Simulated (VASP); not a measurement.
A run of VASP 6.6.1 is set up as follows.

The input INCAR:

```
SYSTEM = TiFe
PREC = Accurate
ENCUT = 600
EDIFF = 1E-7
ISMEAR = 1
SIGMA = 0.1
LREAL = .FALSE.
LASPH = .TRUE.
NELM = 80
ALGO = Normal
ISIF = 3
LWAVE = .FALSE.
LCHARG = .FALSE.
GGA = PE
IBRION = 2
NSW = 90
EDIFFG = -0.005
```

Contents of KPOINTS:

```
regular mesh
0
G
  12 12 12
  0 0 0
```

Contents of POSCAR:

```
TiFe                                    
1.0
    2.9514991113      0.0000000000     -0.0000000000
   -0.0000000000      2.9514991113      0.0000000000
    0.0000000000      0.0000000000      2.9514991113
  Ti              Fe            
     1     1
Direct
     0.5000000000000000    0.5000000000000000    0.5000000000000000
     0.0000000000000000    0.0000000000000000    0.0000000000000000
```

Potentials or basis: VASP PAW PBE potentials, release 64 (Ti_sv, Fe).

The run is started by

```console
$ cat potpaw_PBE.64/Ti_sv/POTCAR potpaw_PBE.64/Fe/POTCAR > POTCAR
$ mpirun -np 1 vasp_std > vasp.out
```

Task: Predict the band gap on the k mesh.

Result: None (metal or under the smearing width).

Final structure:
```cif
data_structure
_symmetry_space_group_name_H-M 'P 1'
_symmetry_Int_Tables_number 1
_cell_length_a 2.9515
_cell_length_b 2.9515
_cell_length_c 2.9515
_cell_angle_alpha 90.000
_cell_angle_beta 90.000
_cell_angle_gamma 90.000
_cell_volume 25.71
loop_
_atom_site_label
_atom_site_type_symbol
_atom_site_fract_x
_atom_site_fract_y
_atom_site_fract_z
_atom_site_occupancy
Ti1 Ti 0.50000 0.50000 0.50000 1
Fe1 Fe 0.00000 0.00000 0.00000 1
```

Caveat: the relaxation stopped at its first step, so nothing moved. Spin polarisation is off, so any magnetic state and its effect on volume and gap are missing.

The PBE cell relaxation behind this (2 atoms in its input) took 17 s (wall time) on one MPI rank of Intel Xeon Platinum 8488C (Sapphire Rapids). The host was shared with other jobs.
